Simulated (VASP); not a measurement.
# TaSe2: input slips in a phonon run and what they do

Aim: see how common mistakes in a phonon run show up, on TaSe2. The starting structure is a measured crystal structure from the Crystallography Open Database.

Main program and level: VASP 6.6.1; Kohn-Sham DFT with plane waves and PAW; LDA.

## 1. The structure

Symmetry: P6_3/mmc, No. 194, hexagonal system. The conventional cell has a = 3.430 Å, b = 3.430 Å, c = 12.710 Å, α = 90.00°, β = 90.00°, γ = 120.00°. Nearest to Ta lie 6 Se at 2.60 Å. Nearest to Se lie 3 Ta at 2.60 Å. Farther neighbours and most contacts between anions are not listed.

Coordinates:

```xyz
6
Lattice="3.4300 0.0000 0.0000 -1.7150 2.9705 0.0000 0.0000 0.0000 12.7100" Properties=species:S:1:pos:R:3 pbc="T T T"
Ta    0.0000    0.0000    9.5325
Ta    0.0000    0.0000    3.1775
Se    1.7150    0.9902   11.2102
Se    0.0000    1.9803    4.8552
Se    1.7150    0.9902    7.8548
Se    0.0000    1.9803    1.4998
```

## 2. Reference modes

The cell comes from a relaxation at this level, not shown (122.07 Å³).

The input, INCAR:

```
SYSTEM = TaSe2
PREC = Accurate
ENCUT = 450
EDIFF = 1E-08
NELM = 100
ISMEAR = 1
SIGMA = 0.15
LREAL = .FALSE.
ALGO = Normal
GGA = CA
NBANDS = 29
LASPH = .TRUE.
LORBIT = 11
LWAVE = .FALSE.
LCHARG = .FALSE.
KPAR = 8
IBRION = 6
NFREE = 2
POTIM = 0.015
NSW = 1
ISIF = 2
```

The input, POSCAR:

```
TaSe2
1.0
    3.3971654232      0.0000000000      0.0000000000
   -1.6985827116      2.9420315574      0.0000000000
    0.0000000000      0.0000000000     12.2133567480
Ta Se
2 4
Direct
    0.0000000000      0.0000000000      0.7500000000
    0.0000000000      0.0000000000      0.2500000000
    0.6666666667      0.3333333333      0.8860642009
    0.3333333333      0.6666666667      0.3860642009
    0.6666666667      0.3333333333      0.6139357991
    0.3333333333      0.6666666667      0.1139357991
```

The input, KPOINTS:

```
Automatic mesh
0
Gamma
12 12 4
0 0 0
```

The projector-augmented-wave data sets are Ta_pv and Se (LDA family, release 64).

Run with:

```sh
> mpirun -np 8 vasp_std
```

The program printed:

```text
[banner, memory and clock lines left out]
running    8 mpi-ranks, on    1 nodes
 distrk:  each k-point on    1 cores,    8 groups
 distr:  one band on    1 cores,    1 groups

 POSCAR found type information on POSCAR TaSe
 POSCAR found :  2 types and       6 ions
|                                                                             |
|           W    W    AA    RRRRR   N    N  II  N    N   GGGG   !!!           |
|           W    W   A  A   R    R  NN   N  II  NN   N  G    G  !!!           |
|           W    W  A    A  R    R  N N  N  II  N N  N  G       !!!           |
|           W WW W  AAAAAA  RRRRR   N  N N  II  N  N N  G  GGG   !            |
|           WW  WW  A    A  R   R   N   NN  II  N   NN  G    G                |
|           W    W  A    A  R    R  N    N  II  N    N   GGGG   !!!           |
|                                                                             |
|     For optimal performance we recommend to set                             |
|       NCORE = 2 up to number-of-cores-per-socket                            |
|     NCORE specifies how many cores store one orbital (NPAR=cpu/NCORE).      |
|     This setting can greatly improve the performance of VASP for DFT.       |
|     The default, NCORE=1 might be grossly inefficient on modern             |
|     multi-core architectures or massively parallel machines. Do your        |
|     Unfortunately you need to use the default for GW and RPA                |
|     calculations (for HF NCORE is supported but not extensively tested      |
|     yet).                                                                   |
|                                                                             |

 LDA part: xc-table for (Slater(with rela. corr.)+CA(PZ))
 , standard interpolation
 POSCAR, INCAR and KPOINTS ok, starting setup
 FFT: planning ... GRIDC
 FFT: planning ... GRID_SOFT
 FFT: planning ... GRID
 WAVECAR not read
 entering main loop
       N       E                     dE             d eps       ncg     rms          rms(c)
DAV:   1     0.317908961610E+03    0.31791E+03   -0.21398E+04  3506   0.131E+03
DAV:   2    -0.300937615998E+02   -0.34800E+03   -0.33788E+03  4102   0.325E+02
DAV:   3    -0.490610447502E+02   -0.18967E+02   -0.18648E+02  4143   0.695E+01
DAV:   4    -0.494386734700E+02   -0.37763E+00   -0.37530E+00  4148   0.961E+00
DAV:   5    -0.494460213023E+02   -0.73478E-02   -0.73404E-02  4110   0.123E+00    0.229E+01
DAV:   6    -0.476730687684E+02    0.17730E+01   -0.87147E+00  3939   0.145E+01    0.108E+01
DAV:   7    -0.474682101706E+02    0.20486E+00   -0.31655E+00  3928   0.700E+00    0.415E+00
DAV:   8    -0.473390241182E+02    0.12919E+00   -0.51908E-01  4211   0.378E+00    0.756E-01
DAV:   9    -0.473387757262E+02    0.24839E-03   -0.38480E-02  4164   0.900E-01    0.312E-01
DAV:  10    -0.473375313219E+02    0.12444E-02   -0.12841E-02  4299   0.624E-01    0.157E-01
DAV:  11    -0.473374305791E+02    0.10074E-03   -0.31647E-03  4124   0.284E-01    0.113E-01
DAV:  12    -0.473373460858E+02    0.84493E-04   -0.19722E-04  4098   0.827E-02    0.529E-02
DAV:  13    -0.473373300393E+02    0.16046E-04   -0.11400E-04  4190   0.515E-02    0.583E-03
DAV:  14    -0.473373302874E+02   -0.24804E-06   -0.28011E-06  4014   0.968E-03    0.318E-03
DAV:  15    -0.473373303215E+02   -0.34091E-07   -0.20532E-07  4460   0.185E-03    0.244E-03
DAV:  16    -0.473373302794E+02    0.42081E-07   -0.14448E-07  4233   0.200E-03    0.291E-04
DAV:  17    -0.473373302791E+02    0.30013E-09   -0.96252E-09  2489   0.473E-04
   1 F= -.47337330E+02 E0= -.47336605E+02  d E =-.217680E-02
[... from here on, the cycles between the ionic steps are left out ...]
   2 F= -.47335776E+02 E0= -.47335029E+02  d E =-.224097E-02
   3 F= -.47335776E+02 E0= -.47335029E+02  d E =-.224098E-02
   4 F= -.47335019E+02 E0= -.47334275E+02  d E =-.223021E-02
   5 F= -.47335019E+02 E0= -.47334275E+02  d E =-.223014E-02
   6 F= -.47336618E+02 E0= -.47335886E+02  d E =-.219757E-02
   7 F= -.47336618E+02 E0= -.47335886E+02  d E =-.219763E-02
   8 F= -.47335853E+02 E0= -.47335001E+02  d E =-.255587E-02
 Finite differences progress:
  Degree of freedom:   4/  4
  Displacement:        1/  2
  Total:               7/  8
 bond charge predicted
       N       E                     dE             d eps       ncg     rms          rms(c)
DAV:   1    -0.473337250212E+02    0.21276E-02   -0.72390E-01  4124   0.322E+00    0.475E-01
DAV:   2    -0.473387908795E+02   -0.50659E-02   -0.70831E-02  4716   0.870E-01    0.318E-01
DAV:   3    -0.473364354220E+02    0.23555E-02   -0.54585E-02  5365   0.560E-01    0.213E-01
DAV:   4    -0.473358074562E+02    0.62797E-03   -0.46495E-03  5094   0.189E-01    0.101E-01
DAV:   5    -0.473357926181E+02    0.14838E-04   -0.25891E-04  4679   0.747E-02    0.213E-02
DAV:   6    -0.473357918830E+02    0.73507E-06   -0.21750E-05  4717   0.230E-02    0.139E-02
DAV:   7    -0.473357902569E+02    0.16261E-05   -0.43345E-06  4782   0.960E-03    0.708E-03
DAV:   8    -0.473357898541E+02    0.40286E-06   -0.28780E-06  4736   0.698E-03    0.183E-03
DAV:   9    -0.473357898529E+02    0.12110E-08   -0.24386E-07  4652   0.217E-03    0.159E-03
DAV:  10    -0.473357898436E+02    0.92837E-08   -0.17856E-08  3200   0.602E-04
   9 F= -.47335790E+02 E0= -.47335175E+02  d E =-.184559E-02
 Finite differences progress:
  Degree of freedom:   4/  4
  Displacement:        2/  2
  Total:               8/  8
```

Wall time 13 min (8 MPI ranks of AMD EPYC 7R13 (Zen 3), shared host); peak memory 8.8 GiB.

The logs omit lines about the potential files and the build; timing stands in the text.

From OUTCAR (step 2):

```text
ion  position               nearest neighbor table
   1  0.000  0.000  0.750-   3 2.57   5 2.57   3 2.57   5 2.57   3 2.57   5 2.57
   2  0.000  0.000  0.250-   4 2.57   6 2.57   4 2.57   6 2.57   4 2.57   6 2.57
   3  0.667  0.333  0.886-   1 2.57   1 2.57   1 2.57
   4  0.333  0.667  0.386-   2 2.57   2 2.57   2 2.57
   5  0.667  0.333  0.614-   1 2.57   1 2.57   1 2.57
   6  0.333  0.667  0.114-   2 2.57   2 2.57   2 2.57

  LATTYP: Found a hexagonal cell.
 ALAT       =     3.3971654232
 C/A-ratio  =     3.5951610318

 Subroutine GETGRP returns: Found 24 space group operations
 (whereof 12 operations were pure point group operations)

The static configuration has the point symmetry D_3d.
 The point group associated with its full space group is D_6h.

 Found     57 irreducible k-points:

   k-points           NKPTS =     57   k-points in BZ     NKDIM =     57   number of bands    NBANDS=     29

   dimension x,y,z NGX =    24 NGY =   24 NGZ =   90
   dimension x,y,z NGXF=    48 NGYF=   48 NGZF=  180

   ENCUT  =  450.0 eV  33.07 Ry    5.75 a.u.   5.88  5.88 21.13*2*pi/ulx,y,z

   NELECT =      46.0000    total number of electrons

 k-points in reciprocal lattice and weights: Automatic mesh
   0.00000000  0.00000000  0.00000000       0.002
   0.08333333  0.00000000  0.00000000       0.010
   0.16666667  0.00000000  0.00000000       0.010
   0.25000000  0.00000000  0.00000000       0.010
   0.33333333  0.00000000  0.00000000       0.010
   0.41666667  0.00000000  0.00000000       0.010
   0.50000000  0.00000000  0.00000000       0.005
   0.08333333  0.08333333  0.00000000       0.010
   0.16666667  0.08333333  0.00000000       0.021
[...]
0.33333333  0.25000000  0.50000000       0.021
   0.33333333  0.33333333  0.50000000       0.003

 average (electrostatic) potential at core
       1 -38.3344       2 -38.3479       3 -59.2386       4 -59.2284       5 -59.2189
       6 -59.2251

 E-fermi :   4.8266

 k-point     1 :       0.0000    0.0000    0.0000
  band No.  band energies     occupation
    ...
     17       2.8486      2.00000
     18       3.8905      2.00000
     19       3.8905      2.00000
     20       3.9672      2.00000
     21       3.9672      2.00000
     22       4.9899     -0.06414
     23       5.1204     -0.01823
     24       6.2663     -0.00000
     25       7.9065      0.00000
     26       7.9065      0.00000
    ...

 k-point     2 :       0.0833    0.0000    0.0000
  band No.  band energies     occupation
    ...
     17       2.9403      2.00000
     18       3.5673      2.00000
     19       3.6888      2.00000
     20       3.8177      2.00000
     21       3.8443      2.00000
     22       4.9841     -0.05919
     23       5.0530     -0.05447
     24       5.9862     -0.00000
     25       7.8412      0.00000
     26       7.9186      0.00000
    ...

 k-point     3 :       0.1667    0.0000    0.0000
  band No.  band energies     occupation
    ...
     19       3.2542      2.00000
     20       3.3806      2.00000
     21       3.4407      2.00000
     22       4.8107      1.17795
     23       4.8590      0.64335
     24       5.3816     -0.00000
     25       7.2583     -0.00000
     26       7.6878     -0.00000
     27       7.8248     -0.00000
     28       8.1448      0.00000
    ...

  Total        0.1549363      0.1549363      0.3690539      0.0000000      0.0000000     -0.0000000
  in kB        2.0335957      2.0335957      4.8439690      0.0000000      0.0000000     -0.0000000
  external PRESSURE =       2.9703868 kB  Pullay stress =       0.0000000 kB

  energy-cutoff  :      450.00
  volume of cell :      122.07
      direct lattice vectors                 reciprocal lattice vectors
     3.397165423  0.000000000  0.000000000     0.294363057  0.169950590  0.000000000
    -1.698582712  2.942031557  0.000000000     0.000000000  0.339901181  0.000000000
     0.000000000  0.000000000 12.213356748     0.000000000  0.000000000  0.081877572

 POSITION                                       TOTAL-FORCE (eV/Angst)
 -----------------------------------------------------------------------------------
      0.00000      0.00000      9.16002         0.000000     -0.000000     -0.157004
      0.00000      0.00000      3.05334         0.000000      0.000000      0.010181
      1.69858      0.98068     10.80682         0.000000     -0.000000      0.205395
     -0.00000      1.96135      4.71514        -0.000000     -0.000000     -0.004843
      1.69858      0.98068      7.49822        -0.000000     -0.000000     -0.037312
     -0.00000      1.96135      1.39154        -0.000000     -0.000000     -0.016416
 -----------------------------------------------------------------------------------
    total drift:                                0.000000     -0.000000      0.000049

  FREE ENERGIE OF THE ION-ELECTRON SYSTEM (eV)
  ---------------------------------------------------
  free  energy   TOTEN  =       -47.3357898436 eV

  energy  without entropy=      -47.3339442575  energy(sigma->0) =      -47.33517465

 Eigenvectors and eigenvalues of the dynamical matrix
 ----------------------------------------------------

   1 f  =    8.143698 THz    51.168364 2PiTHz  271.644526 cm-1    33.679614 meV
             X         Y         Z           dx          dy          dz
      0.000000  0.000000  9.160018    -0.000000   -0.000000    0.462367
      0.000000  0.000000  3.053339    -0.000000    0.000000   -0.462367
      1.698583  0.980677 10.821818     0.000000    0.000000   -0.378297
     -0.000000  1.961354  4.715140     0.000000   -0.000000    0.378297
      1.698583  0.980677  7.498217     0.000000    0.000000   -0.378297
     -0.000000  1.961354  1.391539     0.000000   -0.000000    0.378297

   2 f  =    7.483344 THz    47.019237 2PiTHz  249.617488 cm-1    30.948610 meV
             X         Y         Z           dx          dy          dz
      0.000000  0.000000  9.160018    -0.000000   -0.000000    0.482692
      0.000000  0.000000  3.053339    -0.000000    0.000000    0.482692
      1.698583  0.980677 10.821818     0.000000    0.000000   -0.365383
     -0.000000  1.961354  4.715140     0.000000   -0.000000   -0.365383
      1.698583  0.980677  7.498217     0.000000    0.000000   -0.365383
     -0.000000  1.961354  1.391539     0.000000   -0.000000   -0.365383

   3 f  =    7.110315 THz    44.675427 2PiTHz  237.174580 cm-1    29.405887 meV
             X         Y         Z           dx          dy          dz
      0.000000  0.000000  9.160018     0.000000    0.000000   -0.000000
      0.000000  0.000000  3.053339     0.000000   -0.000000   -0.000000
      1.698583  0.980677 10.821818    -0.000000   -0.000000   -0.500000
     -0.000000  1.961354  4.715140    -0.000000   -0.000000   -0.500000
      1.698583  0.980677  7.498217     0.000000   -0.000000    0.500000
     -0.000000  1.961354  1.391539    -0.000000    0.000000    0.500000

   4 f  =    6.865912 THz    43.139797 2PiTHz  229.022173 cm-1    28.395118 meV
             X         Y         Z           dx          dy          dz
      0.000000  0.000000  9.160018     0.000000   -0.000000   -0.000000
      0.000000  0.000000  3.053339     0.000000    0.000000   -0.000000
      1.698583  0.980677 10.821818    -0.000000    0.000000    0.500000
     -0.000000  1.961354  4.715140    -0.000000   -0.000000   -0.500000
      1.698583  0.980677  7.498217    -0.000000    0.000000   -0.500000
     -0.000000  1.961354  1.391539    -0.000000   -0.000000    0.500000

   5 f  =    6.391506 THz    40.159014 2PiTHz  213.197678 cm-1    26.433131 meV
             X         Y         Z           dx          dy          dz
      0.000000  0.000000  9.160018     0.000000   -0.482649    0.000000
      0.000000  0.000000  3.053339     0.000000   -0.482649    0.000000
      1.698583  0.980677 10.821818    -0.000000    0.365411   -0.000000
     -0.000000  1.961354  4.715140    -0.000000    0.365411   -0.000000
      1.698583  0.980677  7.498217    -0.000000    0.365411    0.000000
     -0.000000  1.961354  1.391539    -0.000000    0.365411    0.000000

   6 f  =    6.391506 THz    40.159014 2PiTHz  213.197678 cm-1    26.433131 meV
             X         Y         Z           dx          dy          dz
      0.000000  0.000000  9.160018     0.482649    0.000000    0.000000
      0.000000  0.000000  3.053339     0.482649    0.000000   -0.000000
      1.698583  0.980677 10.821818    -0.365411   -0.000000   -0.000000
     -0.000000  1.961354  4.715140    -0.365411   -0.000000    0.000000
      1.698583  0.980677  7.498217    -0.365411   -0.000000    0.000000
     -0.000000  1.961354  1.391539    -0.365411   -0.000000   -0.000000

   7 f  =    6.258337 THz    39.322288 2PiTHz  208.755635 cm-1    25.882388 meV
             X         Y         Z           dx          dy          dz
      0.000000  0.000000  9.160018     0.000002    0.477982   -0.000000
      0.000000  0.000000  3.053339    -0.000002   -0.477982   -0.000000
      1.698583  0.980677 10.821818    -0.000001   -0.368465   -0.000000
     -0.000000  1.961354  4.715140     0.000001    0.368465   -0.000000
      1.698583  0.980677  7.498217    -0.000001   -0.368465   -0.000000
     -0.000000  1.961354  1.391539     0.000001    0.368465    0.000000

   8 f  =    6.258337 THz    39.322288 2PiTHz  208.755635 cm-1    25.882388 meV
             X         Y         Z           dx          dy          dz
      0.000000  0.000000  9.160018     0.477982   -0.000002   -0.000000
      0.000000  0.000000  3.053339    -0.477982    0.000002    0.000000
      1.698583  0.980677 10.821818    -0.368465    0.000001    0.000000
     -0.000000  1.961354  4.715140     0.368465   -0.000001   -0.000000
      1.698583  0.980677  7.498217    -0.368465    0.000001   -0.000000
     -0.000000  1.961354  1.391539     0.368465   -0.000001    0.000000

   9 f  =    4.211830 THz    26.463706 2PiTHz  140.491512 cm-1    17.418720 meV
             X         Y         Z           dx          dy          dz
      0.000000  0.000000  9.160018    -0.000000   -0.000000    0.000000
      0.000000  0.000000  3.053339    -0.000000    0.000000   -0.000000
      1.698583  0.980677 10.821818    -0.000004   -0.500000    0.000000
     -0.000000  1.961354  4.715140     0.000004    0.500000   -0.000000
      1.698583  0.980677  7.498217     0.000004    0.500000    0.000000
     -0.000000  1.961354  1.391539    -0.000004   -0.500000   -0.000000

  10 f  =    4.211830 THz    26.463706 2PiTHz  140.491512 cm-1    17.418720 meV
             X         Y         Z           dx          dy          dz
      0.000000  0.000000  9.160018     0.000000    0.000000   -0.000000
      0.000000  0.000000  3.053339    -0.000000    0.000000    0.000000
      1.698583  0.980677 10.821818     0.500000   -0.000004    0.000000
     -0.000000  1.961354  4.715140    -0.500000    0.000004    0.000000
      1.698583  0.980677  7.498217    -0.500000    0.000004    0.000000
     -0.000000  1.961354  1.391539     0.500000   -0.000004    0.000000

  11 f  =    4.150774 THz    26.080084 2PiTHz  138.454926 cm-1    17.166215 meV
             X         Y         Z           dx          dy          dz
      0.000000  0.000000  9.160018    -0.000000    0.000000   -0.000000
      0.000000  0.000000  3.053339     0.000000   -0.000000   -0.000000
      1.698583  0.980677 10.821818     0.000003    0.500000   -0.000000
     -0.000000  1.961354  4.715140     0.000003    0.500000   -0.000000
      1.698583  0.980677  7.498217    -0.000003   -0.500000   -0.000000
     -0.000000  1.961354  1.391539    -0.000003   -0.500000   -0.000000

  12 f  =    4.150774 THz    26.080084 2PiTHz  138.454926 cm-1    17.166215 meV
             X         Y         Z           dx          dy          dz
      0.000000  0.000000  9.160018     0.000000    0.000000    0.000000
      0.000000  0.000000  3.053339     0.000000    0.000000   -0.000000
      1.698583  0.980677 10.821818     0.500000   -0.000003   -0.000000
     -0.000000  1.961354  4.715140     0.500000   -0.000003   -0.000000
      1.698583  0.980677  7.498217    -0.500000    0.000003   -0.000000
     -0.000000  1.961354  1.391539    -0.500000    0.000003   -0.000000

  13 f  =    1.361959 THz     8.557438 2PiTHz   45.430049 cm-1     5.632606 meV
             X         Y         Z           dx          dy          dz
      0.000000  0.000000  9.160018    -0.000000   -0.000000   -0.534992
      0.000000  0.000000  3.053339     0.000000    0.000000    0.534992
      1.698583  0.980677 10.821818    -0.000000   -0.000000   -0.326943
     -0.000000  1.961354  4.715140     0.000000    0.000000    0.326943
      1.698583  0.980677  7.498217    -0.000000   -0.000000   -0.326943
     -0.000000  1.961354  1.391539     0.000000    0.000000    0.326943
    [... 42 further lines ...]
     -0.000000  1.961354  4.715140    -0.016311   -0.340894    0.000000
      1.698583  0.980677  7.498217    -0.016311   -0.340894    0.000000
     -0.000000  1.961354  1.391539    -0.016311   -0.340894    0.000000

 ELASTIC MODULI CONTR FROM IONIC RELAXATION (kBar)
 Direction    XX          YY          ZZ          XY          YZ          ZX
 --------------------------------------------------------------------------------
 XX        -383.5755   -203.1655   -724.1385     -0.0000      0.0000     -0.0000
 YY        -203.1655   -383.5755   -724.1385      0.0000     -0.0000      0.0000
 ZZ        -724.1385   -724.1385  -1787.4208      0.0000      0.0000     -0.0000
 XY          -0.0000      0.0000      0.0000    -90.2050      0.0000      0.0000
 YZ           0.0000      0.0000      0.0000      0.0000   -621.0045     -0.0000
 ZX          -0.0000      0.0000     -0.0000      0.0000     -0.0000   -621.0045
 --------------------------------------------------------------------------------

 total charge
# of ion       s       p       d       tot
------------------------------------------
    1        0.293   6.188   2.391   8.871
    2        0.293   6.188   2.391   8.871
    3        1.474   2.377   0.061   3.913
    4        1.474   2.377   0.061   3.913
    5        1.474   2.377   0.061   3.913
    6        1.474   2.377   0.061   3.913
--------------------------------------------------
tot          6.481  21.885   5.027  33.393

[... 3 further parts left out ...]
```

The last energy, forces, stress and levels in OUTCAR belong to the last displaced cell, not to the cell of POSCAR.

Reference: the zone-centre modes are at the top B1g (2) 271.6, A2u 249.6, A1g 237.2, B2u 229.0 cm⁻¹, at the bottom E2u 140.5, E1g 138.5, B1g (1) 45.4, E2g (1) 27.2 cm⁻¹, with 2 more of the listed ones between.

(Continued in part 2 of 2.)

[Lines on the potential files, build, host, timing and source positions are cut from VASP's logs without a mark.]

[Logs are printed without paths, hosts, clocks, repeated set-up lines and the standing remarks that a program may print on its own settings, such as how far it seeks lower states.]

[Hosts, paths, dates, database ids (printed as entryN), source tags and the programs' standing remarks are cut or masked in the printed files.]
